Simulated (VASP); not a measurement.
# K3Pt2I10 (a cell with a defect) in VASP: further runs

K3Pt2I10 (a cell with a defect) is run at these levels: PBEsol; tasks: molecular dynamics, single point.

All numbers are computed with VASP 6.6.1; they aren't measurements. Logs are shortened: lines on timing, memory, paths and dates and some standing lists are left out, and cuts for length are marked.

**1. The cell of the first run**

The cell holds a defect, 15 atoms: a = 7.907 Å, b = 7.907 Å, c = 11.525 Å, α = 90.00°, β = 90.00°, γ = 71.26°.

**2. Molecular dynamics, PBEsol**

Contents of INCAR:

```
SYSTEM = K3Pt2I10
PREC = Accurate
ENCUT = 520
EDIFF = 1E-5
ISMEAR = -1
SIGMA = 0.05
LREAL = Auto
LASPH = .True.
NELM = 100
ALGO = Normal
ISIF = 2
LWAVE = .False.
LCHARG = .False.
GGA = PS
NBANDS = 72
NELECT = 118.0
IBRION = 0
NSW = 40
POTIM = 2.0
TEBEG = 1170.0
TEEND = 1170.0
ISYM = 0
NELMIN = 4
RANDOM_SEED = 904346 0 0
MDALGO = 3
LANGEVIN_GAMMA = 5 5 5
```

Contents of KPOINTS:

```
Automatic mesh
0
Gamma
  2 2 1
  0 0 0
```

Contents of POSCAR:

```
K3Pt2I10
1.0
    6.4264670000     -4.6059980000      0.0000000000
    6.4264670000      4.6059980000      0.0000000000
    0.0000000000      0.0000000000     11.5249780000
K Pt I
3 2 10
Direct
    0.0634680500      0.5637943600      0.2526267000
    0.9191716800      0.5074573600      0.7479000000
    0.4659815800      0.8897153700      0.2496983400
   -0.0019787600     -0.0059593200      0.5049867400
   -0.0064519700      0.0012634200      0.0019305300
    0.7205914700      0.3043843100      0.5310585000
    0.3195767800      0.7146449400      0.4700294800
    0.7254052800      0.2977245400      0.9722459100
    0.2922564800      0.6977133800      0.0266739000
    0.1885441100      0.2148039200      0.5118581600
    0.2044568300      0.2004582700      0.0043749700
    0.8010604000      0.7915697500      0.4954642700
    0.8045781100      0.7569494500      0.0157596500
    0.9493332700      0.0563028100      0.2504433300
    0.0380445900      0.9585844500      0.7553959300
```

Potentials or basis: VASP PAW PBE potentials, release 64 (K_sv, Pt, I).

On the command line:

```sh
> cat potpaw_PBE.64/K_sv/POTCAR potpaw_PBE.64/Pt/POTCAR potpaw_PBE.64/I/POTCAR > POTCAR
> mpirun -np 1 vasp_std > vasp.out
```

OUTCAR:

```text
SYSTEM = K3Pt2I10
   PREC = Accurate
   ENCUT = 520
   EDIFF = 1E-5
   ISMEAR = -1
   LREAL = Auto
   LASPH = .True.
   NELM = 100
   ISIF = 2
   GGA = PS
   NELECT = 118.0
   IBRION = 0
   NSW = 40
   POTIM = 2.0
   TEBEG = 1170.0
   ISYM = 0
   NELMIN = 4

 ion  position               nearest neighbor table
   1  0.063  0.564  0.253-  13 3.46   9 3.52  12 3.60   7 3.65
   2  0.919  0.507  0.748-   6 3.59  12 3.61  13 3.62   8 3.66
   3  0.466  0.890  0.250-   7 3.28   9 3.48
   4  0.998  0.994  0.505-  12 2.57  10 2.65   6 2.73   7 2.81  15 2.91  14 2.98
   5  0.994  0.001  0.002-   8 2.63  11 2.64   9 2.79  13 2.80  15 2.87  14 2.90
   6  0.721  0.304  0.531-   4 2.73  10 3.54   2 3.59
   7  0.320  0.715  0.470-   4 2.81   3 3.28   1 3.65
   8  0.725  0.298  0.972-   5 2.63   2 3.66
   9  0.292  0.698  0.027-   5 2.79   3 3.48   1 3.52
  10  0.189  0.215  0.512-   4 2.65   6 3.54
  11  0.204  0.200  0.004-   5 2.64
  12  0.801  0.792  0.495-   4 2.57   1 3.60   2 3.61
  13  0.805  0.757  0.016-   5 2.80   1 3.46   2 3.62
  14  0.949  0.056  0.250-   5 2.90   4 2.98
  15  0.038  0.959  0.755-   5 2.87   4 2.91

IMPORTANT INFORMATION: All symmetrisations will be switched off!
NOSYMM: (Re-)initialisation of all symmetry stuff for point group C_1.

----------------------------------------------------------------------------------------

                                     Primitive cell

  volume of cell :     682.2855

  direct lattice vectors                    reciprocal lattice vectors
     6.426467000 -4.605998000  0.000000000     0.077803247 -0.108554107  0.000000000
     6.426467000  4.605998000  0.000000000     0.077803247  0.108554107  0.000000000
     0.000000000  0.000000000 11.524978000     0.000000000  0.000000000  0.086768062

  length of vectors
     7.906623532  7.906623532 11.524978000     0.133556503  0.133556503  0.086768062

  position of ions in fractional coordinates (direct lattice)
     0.063468050  0.563794360  0.252626700
     0.919171680  0.507457360  0.747900000
     0.465981580  0.889715370  0.249698340
     0.998021240  0.994040680  0.504986740
     0.993548030  0.001263420  0.001930530
     0.720591470  0.304384310  0.531058500
     0.319576780  0.714644940  0.470029480
     0.725405280  0.297724540  0.972245910
     0.292256480  0.697713380  0.026673900
     0.188544110  0.214803920  0.511858160
     0.204456830  0.200458270  0.004374970
     0.801060400  0.791569750  0.495464270
     0.804578110  0.756949450  0.015759650
     0.949333270  0.056302810  0.250443330
     0.038044590  0.958584450  0.755395930

  ion indices of the primitive-cell ions
   primitive index   ion index
                 1           1
                 2           2
                 3           3
                 4           4
                 5           5
                 6           6
                 7           7
                 8           8
                 9           9
                10          10
                11          11
                12          12
                13          13
                14          14
                15          15

----------------------------------------------------------------------------------------

 KPOINTS: Automatic mesh

Automatic generation of k-mesh.
 Grid dimensions read from file:
 generate k-points for:    2    2    1

 Generating k-lattice:

  Cartesian coordinates                     Fractional coordinates (reciprocal lattice)
     0.038901624 -0.054277054  0.000000000     0.500000000  0.000000000  0.000000000
     0.038901624  0.054277054  0.000000000     0.000000000  0.500000000  0.000000000
     0.000000000  0.000000000  0.086768062     0.000000000  0.000000000  1.000000000

  Length of vectors
     0.066778251  0.066778251  0.086768062

  Shift w.r.t. Gamma in fractional coordinates (k-lattice)
     0.000000000  0.000000000  0.000000000

 Subroutine IBZKPT returns following result:
 ===========================================

 Found      4 irreducible k-points:

 Following reciprocal coordinates:
            Coordinates               Weight
  0.000000  0.000000  0.000000      1.000000
  0.500000  0.000000  0.000000      1.000000
  0.000000  0.500000  0.000000      1.000000
  0.500000  0.500000  0.000000      1.000000
   k-points           NKPTS =      4   k-points in BZ     NKDIM =      4   number of bands    NBANDS=     72
   number of dos      NEDOS =    301   number of ions     NIONS =     15
   total plane-waves  NPLWV = 324000
   dimension x,y,z NGX =    60 NGY =   60 NGZ =   90
   dimension x,y,z NGXF=   120 NGYF=  120 NGZF=  180
   ions per type =               3   2  10
   NGX,Y,Z   is equivalent  to a cutoff of  12.62, 12.62, 12.98 a.u.
   NGXF,Y,Z  is equivalent  to a cutoff of  25.23, 25.23, 25.96 a.u.
 SYSTEM =  K3Pt2I10
   PREC   = accura    normal or accurate (medium, high low for compatibility)
   ISTART =      0    job   : 0-new  1-cont  2-samecut
   ICHARG =      2    charge: 1-file 2-atom 10-const
   ISPIN  =      1    spin polarized calculation?
   LNONCOLLINEAR =      F non collinear calculations
   LSORBIT =      F    spin-orbit coupling
   LASPH  =      T    aspherical Exc in radial PAW
   ENCUT  =  520.0 eV  38.22 Ry    6.18 a.u.  14.70 14.70 21.43*2*pi/ulx,y,z
   NELM   =    100;   NELMIN=  4; NELMDL= -5     # of ELM steps
   EDIFF  = 0.1E-04   stopping-criterion for ELM
   LREAL  =      T    real-space projection
   EDIFFG = 0.1E-03   stopping-criterion for IOM
   NSW    =     40    number of steps for IOM
   IBRION =      0    ionic relax: 0-MD 1-quasi-New 2-CG
   NFREE  =      0    steps in history (QN), initial steepest desc. (CG)
   ISIF   =      2    stress and relaxation
   ISYM   =      0    0-nonsym 1-usesym 2-fastsym
   POTIM  = 2.0000    time-step for ionic-motion
   TEBEG  = 1170.0;   TEEND  =1170.0 temperature during run
   PSTRESS=    0.0 pullay stress
   NELECT =     118.0000    total number of electrons
   NUPDOWN=      -1.0000    fix difference up-down
   EMIN   =  10.00;   EMAX   =-10.00  energy-range for DOS
   EFERMI =   0.00;   METHOD = LEGACY
   ISMEAR =    -1;   SIGMA  =   0.05  broadening in eV -4-tet -1-fermi 0-gaus
   EFERMI_NEDOS =   21; number of points for ismear=-14 and -15
   IALGO  =     38    algorithm
   IMIX   =      4    mixing-type and parameters
     AMIX     =   0.40;   BMIX     =  1.00
     AMIX_MAG =   1.60;   BMIX_MAG =  1.00
  volume/ion in A,a.u.               =      45.49       306.95
  Fermi-wavevector in a.u.,A,eV,Ry     =   0.912109  1.723636 11.319272  0.831943
  Thomas-Fermi vector in A             =   2.036467
   LORBIT       =      0    0 simple, 1 ext, 2 COOP (PROOUT), +10 PAW based schemes
   GGA     = PS    functional components
   LHFCALC =     F    Hartree Fock is set to
   AEXX    =    0.0000 exact exchange contribution
   IVDW    =     0    specifies the selected vdW correction
   LEPSILON=     F    determine dielectric tensor
   LRPA    =     F    only Hartree local field effects (RPA)
 molecular dynamics for ions
 non-spin polarized calculation
  energy-cutoff  :      520.00
  volume of cell :      682.29
 maximum number of plane-waves:     18392
 NGX is ok and might be reduce to    60
   NGX = 29   NGY = 29   NGZ = 43

--------------------------------------- Ionic step        1  -------------------------------------------

 number of electron     118.0000000 magnetization

 Free energy of the ion-electron system (eV)
  ---------------------------------------------------
  ext. energy  EPLUGINS =         0.00000000
  ---------------------------------------------------
  free energy    TOTEN  =       -43.03074872 eV

  energy without entropy =      -43.02964426  energy(sigma->0) =      -43.03019649

------------------------ aborting loop because EDIFF is reached ----------------------------------------

  FORCE on cell =-STRESS in cart. coord.  units (eV):
  Direction    XX          YY          ZZ          XY          YZ          ZX
  --------------------------------------------------------------------------------------
  -------------------------------------------------------------------------------------
  Total        4.8963602     -1.0870471      0.3413517     -2.2634221     -0.4663504     -0.3459529
  in kB       11.4978812     -2.5526592      0.8015793     -5.3150825     -1.0951076     -0.8123840
  external PRESSURE =       3.2489338 kB  Pullay stress =       0.0000000 kB
[... 154 lines left out ...]
  ENERGY OF THE ELECTRON-ION-THERMOSTAT SYSTEM (eV)
  ---------------------------------------------------
% ion-electron   TOTEN  =       -43.015440  see above
  kinetic energy EKIN   =         2.137606
  kin. lattice  EKIN_LAT=         0.000000  (temperature 1102.48 K)
  nose potential ES     =         0.000000
  nose kinetic   EPS    =         0.000000
  ---------------------------------------------------
  total energy   ETOTAL =       -40.877834 eV

[... ionic steps 4 to 37 ...]

--------------------------------------- Ionic step       38  -------------------------------------------

 number of electron     117.9999999 magnetization

------------------------ aborting loop because EDIFF is reached ----------------------------------------
[... 113 lines left out ...]
--------------------------------------- Ionic step       40  -------------------------------------------

 number of electron     118.0000000 magnetization

 Free energy of the ion-electron system (eV)
  ---------------------------------------------------
  ext. energy  EPLUGINS =         0.00000000
  ---------------------------------------------------
  free energy    TOTEN  =       -42.02245640 eV

  energy without entropy =      -42.01559652  energy(sigma->0) =      -42.01902646

 E-fermi :   1.5709     XC(G=0):  -7.3186

 val. band max:        1.3942321041   @ k =   0.0000   0.0000   0.0000
 cond. band min:       1.7550085576   @ k =   0.5000   0.5000   0.0000
 fundamental gap:      0.3607764535
 Fermi energy:         1.5708968685

 k-point     1 :       0.0000    0.0000    0.0000
  band No.  band energies     occupation
      1     -28.7377      2.00000
      2     -28.6702      2.00000
      3     -28.6667      2.00000
      4     -12.6192      2.00000
      5     -12.3664      2.00000
      6     -12.3250      2.00000
[... 285 lines left out ...]
     70       6.2861      0.00000
     71       6.6268      0.00000
 [bands above 71 left out]

------------------------ aborting loop because EDIFF is reached ----------------------------------------

  FORCE on cell =-STRESS in cart. coord.  units (eV):
  Direction    XX          YY          ZZ          XY          YZ          ZX
  --------------------------------------------------------------------------------------
  -------------------------------------------------------------------------------------
  Total        5.9609458      6.0880804      4.3327457      0.8579026     -2.8394802      0.8058668
  in kB       13.9977951     14.2963388     10.1743731      2.0145702     -6.6678114      1.8923772
  external PRESSURE =      12.8228356 kB  Pullay stress =       0.0000000 kB
[... 36 lines left out ...]
  ENERGY OF THE ELECTRON-ION-THERMOSTAT SYSTEM (eV)
  ---------------------------------------------------
% ion-electron   TOTEN  =       -42.022456  see above
  kinetic energy EKIN   =         2.091845
  kin. lattice  EKIN_LAT=         0.000000  (temperature 1078.88 K)
  nose potential ES     =         0.000000
  nose kinetic   EPS    =         0.000000
  ---------------------------------------------------
  total energy   ETOTAL =       -39.930612 eV
```

Wall time 40 min (1 thread of Intel Xeon 6975P-C (Granite Rapids), shared host); peak memory 1 GiB.

Step by step:
```csv
step,potential energy change (eV),largest force (eV/Å),pressure (GPa),volume (Å³),temperature (K)
1,0.0000,1.3717,0.32,682.29,1159
2,0.0068,1.4476,0.32,682.29,1143
3,0.0153,1.5323,0.31,682.29,1102
4,0.0270,1.6311,0.29,682.29,1088
5,0.0392,1.7299,0.28,682.29,1080
6,0.0522,1.8300,0.27,682.29,1036
7,0.0674,1.9339,0.26,682.29,1011
8,0.0876,2.0531,0.25,682.29,1025
9,0.1078,2.1490,0.25,682.29,1074
10,0.1292,2.2230,0.26,682.29,1061
11,0.1504,2.2768,0.26,682.29,1067
12,0.1722,2.3251,0.27,682.29,1119
13,0.1947,2.3690,0.28,682.29,1117
14,0.2169,2.3893,0.29,682.29,1123
15,0.2481,2.4398,0.31,682.29,1196
16,0.2815,2.4790,0.33,682.29,1246
17,0.3190,2.5292,0.36,682.29,1234
18,0.3511,2.5475,0.38,682.29,1258
19,0.3789,2.5388,0.40,682.29,1324
20,0.4053,2.5106,0.42,682.29,1378
21,0.4341,2.4879,0.45,682.29,1382
22,0.4628,2.4661,0.48,682.29,1403
23,0.4889,2.4175,0.51,682.29,1424
24,0.5164,2.3731,0.56,682.29,1353
25,0.5434,2.3521,0.61,682.29,1298
26,0.5656,2.3135,0.66,682.29,1278
27,0.5866,2.2448,0.72,682.29,1283
28,0.6103,2.1622,0.78,682.29,1278
29,0.6363,2.0676,0.84,682.29,1295
30,0.6673,1.9356,0.89,682.29,1307
31,0.6997,1.8163,0.95,682.29,1226
32,0.7321,1.6988,1.00,682.29,1232
33,0.7675,1.5685,1.05,682.29,1320
34,0.8049,1.6010,1.10,682.29,1334
35,0.8444,1.7170,1.14,682.29,1324
36,0.8834,1.8357,1.18,682.29,1300
37,0.9159,1.9373,1.21,682.29,1241
38,0.9456,2.0172,1.23,682.29,1165
39,0.9760,2.0919,1.25,682.29,1103
40,1.0083,2.1635,1.28,682.29,1079
```

Caveat: the k points lie up to 0.55 Å⁻¹ apart; the cell carries a net charge on a neutralising background, which shifts energy and pressure; the cell is charged against a uniform background, so pressure and absolute levels hang on convention; the PAW data sets were made with another functional, which shifts forces and pressure a little; spin-orbit coupling is left out, which moves the levels of the heavy elements.

(Part 1 of 3 ends here.)
